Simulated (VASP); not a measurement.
Write the native input for VASP 6.6.1 that does the following.

- Task: electric field gradients
- Functional: PBEsol
- Potentials or basis: VASP PAW PBE potentials, release 64 (Zn, Pt)
- Cutoff: 520 eV
- k mesh: 11 × 11 × 9
- Occupations: fermi-dirac, width 0.05 eV
- Spin: no spin polarisation
- Dipole correction: no
- Further INCAR settings: ALGO = Normal; EDIFF = 1e-08; NBANDS = 18

The structure of ZnPt lies in POSCAR:

```
ZnPt
1.0
    2.8640000000      0.0000000000      0.0000000000
    0.0000000000      2.8640000000      0.0000000000
    0.0000000000      0.0000000000      3.5802000000
Zn Pt
1 1
Direct
    0.5000000000      0.5000000000      0.5000000000
    0.0000000000      0.0000000000      0.0000000000
```

This cell differs from its parent crystal: zz strain of +2 %.

The input as run:

INCAR

```
SYSTEM = ZnPt
PREC     = Accurate       ! precision mode
ENCUT    = 520            ! plane-wave cutoff, eV
EDIFF    = 1E-8           ! SCF threshold, eV
ISMEAR   = -1             ! smearing method
SIGMA    = 0.05           ! smearing width, eV
LREAL    = .False.        ! projectors in reciprocal space
LASPH    = .True.         ! aspherical terms in the spheres
NELM     = 100            ! most SCF steps
ALGO     = Normal         ! electronic algorithm
ISIF     = 2              ! what is computed and relaxed
LWAVE    = .False.        ! write WAVECAR
LCHARG   = .False.        ! write CHGCAR
GGA      = PS             ! functional
LEFG     = .True.       
NBANDS   = 18             ! bands
```

KPOINTS

```
Automatic mesh
0
Gamma
  11 11 9
  0 0 0
```

Potentials or basis: VASP PAW PBE potentials, release 64 (Zn, Pt).

Run with:

```bash
$ cat potpaw_PBE.64/Zn/POTCAR potpaw_PBE.64/Pt/POTCAR > POTCAR
$ mpirun -np 1 vasp_std > vasp.out
```

Results of the run:

| Item | Value |
| --- | --- |
| Pressure | -8.6 GPa |
| Band gap on the k mesh | zero (bands 11 and 12 overlap by 4.12 eV) |
| Largest electric field gradient by atom | Zn -21.1; Pt +184.8 V/Å² |

Caveat: the cell differs from its parent crystal (zz strain of +2 %); the cell stands under tension; without QUAD_EFG the Cq values of the log hold for a quadrupole moment of 1 mb, not for the nuclei; the PAW data sets were made with another functional, which shifts forces and pressure a little; spin-orbit coupling is left out, which moves the levels of the heavy elements.

Run time: 34 s on 1 thread of AMD EPYC 7R13 Processor (Zen 3), with other jobs on the host, peak memory 0.16 GiB.
